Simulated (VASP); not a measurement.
# Ag3Pt4 in VASP: settings compared, part 2 of 3

VASP 6.6.1. The steps go on from the part before.

**3. Work function, RPBE**

File INCAR:

```
PREC = Accurate
ENCUT = 520
EDIFF = 1E-6
ISMEAR = -1
SIGMA = 0.05
LREAL = False
LASPH = True
NELM = 60
ALGO = Fast
ISIF = 2
LWAVE = False
LCHARG = True
LDIPOL = True
IDIPOL = 3
DIPOL = 0.5 0.5 0.500
GGA = RP
LELF = True
LVHAR = True
LVACPOTAV = True
```

File KPOINTS:

```
Automatic mesh
0
Gamma
  8 8 1
```

File POSCAR:

```
Ag3Pt4
1.0
    2.7953457527      0.0000000000      0.0000000000
   -1.3976728764      2.4208404343      0.0000000000
    0.0000000000      0.0000000000     29.2394945589
Pt Ag
4 3
Direct
    0.3333333333      0.6666666667      0.2565023819
    0.0000000000      0.0000000000      0.4188341273
    0.6666666667      0.3333333333      0.5811658727
    0.3333333333      0.6666666667      0.7434976181
    0.6666666667      0.3333333333      0.3376682546
    0.3333333333      0.6666666667      0.5000000000
    0.0000000000      0.0000000000      0.6623317454
```

Potentials or basis: VASP PAW PBE potentials, release 64 (Pt, Ag).

On the command line:

```console
> cat potpaw_PBE.64/Pt/POTCAR potpaw_PBE.64/Ag/POTCAR > POTCAR
> mpirun -np 1 vasp_std > vasp.out
```

OUTCAR:

```text
PREC = Accurate
   ENCUT = 520
   EDIFF = 1E-6
   ISMEAR = -1
   LREAL = False
   LASPH = True
   NELM = 60
   ISIF = 2
   GGA = RP

 ion  position               nearest neighbor table
   1  0.333  0.667  0.257-   5 2.87   5 2.87   5 2.87
   2  0.000  0.000  0.419-   6 2.87   5 2.87   6 2.87   5 2.87   6 2.87   5 2.87
   3  0.667  0.333  0.581-   6 2.87   7 2.87   6 2.87   7 2.87   7 2.87   6 2.87
   4  0.333  0.667  0.743-   7 2.87   7 2.87   7 2.87
   5  0.667  0.333  0.338-   1 2.87   2 2.87   1 2.87   2 2.87   2 2.87   1 2.87
   6  0.333  0.667  0.500-   3 2.87   2 2.87   3 2.87   2 2.87   2 2.87   3 2.87
   7  0.000  0.000  0.662-   4 2.87   3 2.87   4 2.87   3 2.87   4 2.87   3 2.87

  LATTYP: Found a hexagonal cell.
 ALAT       =     2.7953457527
 C/A-ratio  =    10.4600636721

  Lattice vectors:

 A1 = (   2.7953457527,   0.0000000000,   0.0000000000)
 A2 = (  -1.3976728764,   2.4208404343,   0.0000000000)
 A3 = (   0.0000000000,   0.0000000000,  29.2394945589)

Analysis of symmetry for initial positions (statically):
=====================================================================
 Subroutine PRICEL returns:
 Original cell was already a primitive cell.

 Routine SETGRP: Setting up the symmetry group for a
 hexagonal supercell.

 Subroutine GETGRP returns: Found 12 space group operations
 (whereof  6 operations were pure point group operations)
 out of a pool of 24 trial point group operations.

The static configuration has the point symmetry C_3v.
 The point group associated with its full space group is D_3d.

Analysis of symmetry for dynamics (positions and initial velocities):
=====================================================================
 Subroutine PRICEL returns:
 Original cell was already a primitive cell.

 Routine SETGRP: Setting up the symmetry group for a
 hexagonal supercell.

 Subroutine GETGRP returns: Found 12 space group operations
 (whereof  6 operations were pure point group operations)
 out of a pool of 24 trial point group operations.

The dynamic configuration has the point symmetry C_3v.
 The point group associated with its full space group is D_3d.

 Subroutine INISYM returns: Found 12 space group operations
[... 122 lines left out ...]
   LRPA    =     F    only Hartree local field effects (RPA)
 non-spin polarized calculation
 RMM-DIIS sequential band-by-band and
  energy-cutoff  :      520.00
  volume of cell :      197.87
 maximum number of plane-waves:      5365
 NGX is ok and might be reduce to    24
   NGX = 11   NGY = 11   NGZ =109

 number of electron      73.0000009 magnetization

 dipolmoment           0.000000      0.000000     -0.000000 electrons x Angstroem

 Free energy of the ion-electron system (eV)
  ---------------------------------------------------
  ext. energy  EPLUGINS =         0.00000000
  ---------------------------------------------------
  free energy    TOTEN  =       -27.74581504 eV

  energy without entropy =      -27.69395560  energy(sigma->0) =      -27.71988532

 E-fermi :   2.9658     XC(G=0):  -7.8339

 val. band max:        2.9652089869   @ k =   0.2500   0.1250   0.0000
 cond. band min:       2.9860191987   @ k =   0.2500   0.1250   0.0000
 fundamental gap:      0.0208102118
 Fermi energy:         2.9657824589

 k-point     1 :       0.0000    0.0000    0.0000
  band No.  band energies     occupation
      1      -5.4543      2.00000
      2      -5.0133      2.00000
      3      -4.3428      2.00000
      4      -4.1795      2.00000
      5      -3.3706      2.00000
      6      -3.1993      2.00000
[... 449 lines left out ...]
     42       8.6044      0.00000
     43       8.7457      0.00000

------------------------ aborting loop because EDIFF is reached ----------------------------------------

  FORCE on cell =-STRESS in cart. coord.  units (eV):
  Direction    XX          YY          ZZ          XY          YZ          ZX
  --------------------------------------------------------------------------------------
  -------------------------------------------------------------------------------------
  Total        1.4797024      1.4797024      4.1200025     -0.0000000      0.0000000      0.0000000
  in kB       11.9815614     11.9815614     33.3608039     -0.0000000      0.0000000      0.0000000
  external PRESSURE =      19.1079755 kB  Pullay stress =       0.0000000 kB

 VOLUME and BASIS-vectors are now :
 -----------------------------------------------------------------------------
  energy-cutoff  :      520.00
  volume of cell :      197.87
      direct lattice vectors                 reciprocal lattice vectors
     2.795345753  0.000000000  0.000000000     0.357737500  0.206539842  0.000000000
    -1.397672876  2.420840434  0.000000000     0.000000000  0.413079683  0.000000000
     0.000000000  0.000000000 29.239494559     0.000000000  0.000000000  0.034200318

 POSITION                                       TOTAL-FORCE (eV/Angst)
 -----------------------------------------------------------------------------------
     -0.00000      1.61389      7.50000         0.000000      0.000000     -0.254596
      0.00000      0.00000     12.24650        -0.000000      0.000000      0.041174
      1.39767      0.80695     16.99300         0.000000     -0.000000     -0.041174
     -0.00000      1.61389     21.73949        -0.000000     -0.000000      0.254596
      1.39767      0.80695      9.87325         0.000000     -0.000000     -0.081569
     -0.00000      1.61389     14.61975        -0.000000      0.000000     -0.000000
      0.00000      0.00000     19.36625        -0.000000      0.000000      0.081569
 -----------------------------------------------------------------------------------
    total drift:                                0.000000     -0.000000     -0.000000

  FREE ENERGIE OF THE ION-ELECTRON SYSTEM (eV)
  ---------------------------------------------------
  free  energy   TOTEN  =       -27.7458150378 eV

  energy  without entropy=      -27.6939555953  energy(sigma->0) =      -27.71988532

 vacuum level on the upper side and lower side of the slab         8.529         8.529
```

stdout:

```text
POSCAR found type information on POSCAR PtAg
 POSCAR found :  2 types and       7 ions
 scaLAPACK will be used
 -----------------------------------------------------------------------------
[... 23 lines left out ...]
|     Did not find any points to average over, which means that no vacuum     |
|     field-free region was found. Please increase the size of  your cell     |
|     in the dimension of the dipole correction to obtain accurate            |
|     workfunction values.                                                    |
|                                                                             |
 -----------------------------------------------------------------------------
```

Run time: 93 s. Hardware: 1 thread of Intel Xeon 6975P-C (Granite Rapids), shared host; peak memory 0.39 GiB.

Results:

| Property | Result |
| --- | --- |
| Free energy | -27.7458 eV |
| Largest force | 0.255 eV/Å |
| Band gap on the k mesh | none (metal or under the smearing width) |
| Work function of the upper face | 5.56 eV |
| Work function of the lower face | 5.56 eV |

Forces on the atoms (eV/Å):
```
Pt   0.000  0.000 -0.255
Pt   0.000  0.000  0.041
Pt   0.000  0.000 -0.041
Pt   0.000  0.000  0.255
Ag   0.000  0.000 -0.082
Ag   0.000  0.000  0.000
Ag   0.000  0.000  0.082
```

Caveat: the PAW data sets were made with another functional, which shifts forces and pressure a little.

**4. Work function, revPBE**

INCAR: that of step 3 with these lines changed.

```diff
@@ -15,3 +15,3 @@
 DIPOL = 0.5 0.5 0.500
-GGA = RP
+GGA = RE
 LELF = True
```

KPOINTS is that of step 3.

POSCAR is that of step 3.

Potentials or basis: VASP PAW PBE potentials, release 64 (Pt, Ag).

On the command line:

```console
> cat potpaw_PBE.64/Pt/POTCAR potpaw_PBE.64/Ag/POTCAR > POTCAR
> mpirun -np 1 vasp_std > vasp.out
```

OUTCAR:

```text
PREC = Accurate
   ENCUT = 520
   EDIFF = 1E-6
   ISMEAR = -1
   LREAL = False
   LASPH = True
   NELM = 60
   ISIF = 2
   GGA = RE

 ion  position               nearest neighbor table
   1  0.333  0.667  0.257-   5 2.87   5 2.87   5 2.87
   2  0.000  0.000  0.419-   6 2.87   5 2.87   6 2.87   5 2.87   6 2.87   5 2.87
   3  0.667  0.333  0.581-   6 2.87   7 2.87   6 2.87   7 2.87   7 2.87   6 2.87
   4  0.333  0.667  0.743-   7 2.87   7 2.87   7 2.87
   5  0.667  0.333  0.338-   1 2.87   2 2.87   1 2.87   2 2.87   2 2.87   1 2.87
   6  0.333  0.667  0.500-   3 2.87   2 2.87   3 2.87   2 2.87   2 2.87   3 2.87
   7  0.000  0.000  0.662-   4 2.87   3 2.87   4 2.87   3 2.87   4 2.87   3 2.87

  LATTYP: Found a hexagonal cell.
 ALAT       =     2.7953457527
 C/A-ratio  =    10.4600636721

  Lattice vectors:

[... 656 lines left out ...]
  external PRESSURE =      12.4867161 kB  Pullay stress =       0.0000000 kB

 VOLUME and BASIS-vectors are now :
 -----------------------------------------------------------------------------
  energy-cutoff  :      520.00
  volume of cell :      197.87
      direct lattice vectors                 reciprocal lattice vectors
     2.795345753  0.000000000  0.000000000     0.357737500  0.206539842  0.000000000
    -1.397672876  2.420840434  0.000000000     0.000000000  0.413079683  0.000000000
     0.000000000  0.000000000 29.239494559     0.000000000  0.000000000  0.034200318

 POSITION                                       TOTAL-FORCE (eV/Angst)
 -----------------------------------------------------------------------------------
     -0.00000      1.61389      7.50000        -0.000000      0.000000     -0.204787
      0.00000      0.00000     12.24650         0.000000     -0.000000      0.041024
      1.39767      0.80695     16.99300        -0.000000     -0.000000     -0.041024
     -0.00000      1.61389     21.73949         0.000000     -0.000000      0.204787
      1.39767      0.80695      9.87325         0.000000      0.000000     -0.081085
     -0.00000      1.61389     14.61975         0.000000     -0.000000      0.000000
      0.00000      0.00000     19.36625        -0.000000     -0.000000      0.081085
 -----------------------------------------------------------------------------------
    total drift:                                0.000000     -0.000000     -0.000000

  FREE ENERGIE OF THE ION-ELECTRON SYSTEM (eV)
  ---------------------------------------------------
  free  energy   TOTEN  =       -28.5057686413 eV

  energy  without entropy=      -28.4537475475  energy(sigma->0) =      -28.47975809

 vacuum level on the upper side and lower side of the slab         8.523         8.523
```

stdout:

```text
POSCAR found type information on POSCAR PtAg
 POSCAR found :  2 types and       7 ions
 scaLAPACK will be used
 -----------------------------------------------------------------------------
[... 23 lines left out ...]
|     Did not find any points to average over, which means that no vacuum     |
|     field-free region was found. Please increase the size of  your cell     |
|     in the dimension of the dipole correction to obtain accurate            |
|     workfunction values.                                                    |
|                                                                             |
 -----------------------------------------------------------------------------
```

Wall time 93 s (1 thread of Intel Xeon 6975P-C (Granite Rapids), shared host); peak memory 0.39 GiB.

Results:

* Free energy: -28.5058 eV
* Largest force: 0.205 eV/Å
* Band gap on the k mesh: none (metal or under the smearing width)
* Work function of the upper face: 5.59 eV
* Work function of the lower face: 5.59 eV

Forces in eV/Å, atoms in the order of the input:
```
Pt   0.000  0.000 -0.205
Pt   0.000  0.000  0.041
Pt   0.000  0.000 -0.041
Pt   0.000  0.000  0.205
Ag   0.000  0.000 -0.081
Ag   0.000  0.000  0.000
Ag   0.000  0.000  0.081
```

Caveat: the PAW data sets were made with another functional, which shifts forces and pressure a little.

**5. Work function, BLYP**

INCAR: that of step 4 with these lines changed.

```diff
@@ -15,3 +15,7 @@
 DIPOL = 0.5 0.5 0.500
-GGA = RE
+GGA = B5
+ALDAX = 1.0
+AGGAX = 1.0
+AGGAC = 1.0
+ALDAC = 0.0
 LELF = True
```

KPOINTS is that of step 4.

POSCAR is that of step 4.

Potentials or basis: VASP PAW PBE potentials, release 64 (Pt, Ag).

On the command line:

```console
> cat potpaw_PBE.64/Pt/POTCAR potpaw_PBE.64/Ag/POTCAR > POTCAR
> mpirun -np 1 vasp_std > vasp.out
```

OUTCAR:

```text
PREC = Accurate
   ENCUT = 520
   EDIFF = 1E-6
   ISMEAR = -1
   LREAL = False
   LASPH = True
   NELM = 60
   ISIF = 2
   GGA = B5

 ion  position               nearest neighbor table
   1  0.333  0.667  0.257-   5 2.87   5 2.87   5 2.87
   2  0.000  0.000  0.419-   6 2.87   5 2.87   6 2.87   5 2.87   6 2.87   5 2.87
   3  0.667  0.333  0.581-   6 2.87   7 2.87   6 2.87   7 2.87   7 2.87   6 2.87
   4  0.333  0.667  0.743-   7 2.87   7 2.87   7 2.87
   5  0.667  0.333  0.338-   1 2.87   2 2.87   1 2.87   2 2.87   2 2.87   1 2.87
   6  0.333  0.667  0.500-   3 2.87   2 2.87   3 2.87   2 2.87   2 2.87   3 2.87
   7  0.000  0.000  0.662-   4 2.87   3 2.87   4 2.87   3 2.87   4 2.87   3 2.87

  LATTYP: Found a hexagonal cell.
 ALAT       =     2.7953457527
 C/A-ratio  =    10.4600636721

  Lattice vectors:

 A1 = (   2.7953457527,   0.0000000000,   0.0000000000)
 A2 = (  -1.3976728764,   2.4208404343,   0.0000000000)
 A3 = (   0.0000000000,   0.0000000000,  29.2394945589)

Analysis of symmetry for initial positions (statically):
=====================================================================
 Subroutine PRICEL returns:
 Original cell was already a primitive cell.

 Routine SETGRP: Setting up the symmetry group for a
 hexagonal supercell.
[... 179 lines left out ...]
      3      -3.9687      2.00000
      4      -3.8005      2.00000
      5      -3.1173      2.00000
      6      -2.9405      2.00000
[... 449 lines left out ...]
     42       8.9243      0.00000
     43       9.0931      0.00000

------------------------ aborting loop because EDIFF is reached ----------------------------------------

  FORCE on cell =-STRESS in cart. coord.  units (eV):
  Direction    XX          YY          ZZ          XY          YZ          ZX
  --------------------------------------------------------------------------------------
  -------------------------------------------------------------------------------------
  Total        6.8312258      6.8312258      8.2577480     -0.0000000      0.0000000      0.0000000
  in kB       55.3143311     55.3143311     66.8652776     -0.0000000      0.0000000      0.0000000
  external PRESSURE =      59.1646466 kB  Pullay stress =       0.0000000 kB

 VOLUME and BASIS-vectors are now :
 -----------------------------------------------------------------------------
  energy-cutoff  :      520.00
  volume of cell :      197.87
      direct lattice vectors                 reciprocal lattice vectors
     2.795345753  0.000000000  0.000000000     0.357737500  0.206539842  0.000000000
    -1.397672876  2.420840434  0.000000000     0.000000000  0.413079683  0.000000000
     0.000000000  0.000000000 29.239494559     0.000000000  0.000000000  0.034200318

 POSITION                                       TOTAL-FORCE (eV/Angst)
 -----------------------------------------------------------------------------------
     -0.00000      1.61389      7.50000         0.000000     -0.000000     -0.550004
      0.00000      0.00000     12.24650         0.000000      0.000000      0.040270
      1.39767      0.80695     16.99300         0.000000     -0.000000     -0.040270
     -0.00000      1.61389     21.73949        -0.000000     -0.000000      0.550004
      1.39767      0.80695      9.87325        -0.000000      0.000000     -0.089882
     -0.00000      1.61389     14.61975         0.000000     -0.000000      0.000000
      0.00000      0.00000     19.36625         0.000000     -0.000000      0.089882
 -----------------------------------------------------------------------------------
    total drift:                                0.000000     -0.000000     -0.000000

  FREE ENERGIE OF THE ION-ELECTRON SYSTEM (eV)
  ---------------------------------------------------
  free  energy   TOTEN  =       -25.7362464545 eV

  energy  without entropy=      -25.6848897898  energy(sigma->0) =      -25.71056812

 vacuum level on the upper side and lower side of the slab         8.731         8.731
```

OSZICAR:

```text
N       E                     dE             d eps       ncg     rms          rms(c)
DAV:   1     0.504321374476E+03    0.50432E+03   -0.35665E+04   860   0.154E+03
DAV:   2    -0.392153073652E+01   -0.50824E+03   -0.48998E+03   968   0.334E+02
DAV:   3    -0.270782587989E+02   -0.23157E+02   -0.21690E+02  1026   0.629E+01
[... 37 lines left out ...]
RMM:  41    -0.257361775541E+02   -0.84601E-04   -0.75241E-04  1024   0.829E-02    0.396E-03
RMM:  42    -0.257362342299E+02   -0.56676E-04   -0.92791E-05   777   0.333E-02    0.469E-03
RMM:  43    -0.257362434835E+02   -0.92536E-05   -0.44201E-06   509   0.890E-03    0.486E-03
RMM:  44    -0.257362470936E+02   -0.36102E-05   -0.14153E-06   414   0.467E-03    0.493E-03
RMM:  45    -0.257362464545E+02    0.63909E-06   -0.44660E-07   291   0.317E-03
   1 F= -.25736246E+02 E0= -.25710568E+02  d E =-.513567E-01
```

stdout:

```text
POSCAR found type information on POSCAR PtAg
 POSCAR found :  2 types and       7 ions
 scaLAPACK will be used
 -----------------------------------------------------------------------------
[... 23 lines left out ...]
|     Did not find any points to average over, which means that no vacuum     |
|     field-free region was found. Please increase the size of  your cell     |
|     in the dimension of the dipole correction to obtain accurate            |
|     workfunction values.                                                    |
|                                                                             |
 -----------------------------------------------------------------------------
```

It took 4.4 min on 1 thread of Intel Xeon 6975P-C (Granite Rapids), shared host; peak memory 0.39 GiB.

Results:

```yaml
Free_energy: -25.7362 eV
Largest_force: 0.550 eV/Å
Band_gap_on_the_k_mesh: none (metal or under the smearing width)
Work_function_of_the_upper_face: 5.46 eV
Work_function_of_the_lower_face: 5.46 eV
```

Forces in eV/Å, atoms in the order of the input:
```
Pt   0.000  0.000 -0.550
Pt   0.000  0.000  0.040
Pt   0.000  0.000 -0.040
Pt   0.000  0.000  0.550
Ag   0.000  0.000 -0.090
Ag   0.000  0.000  0.000
Ag   0.000  0.000  0.090
```

Caveat: the PAW data sets were made with another functional, which shifts forces and pressure a little. Spin-orbit coupling is left out, which matters for the levels of Pt.

[end of part 2 of 3]
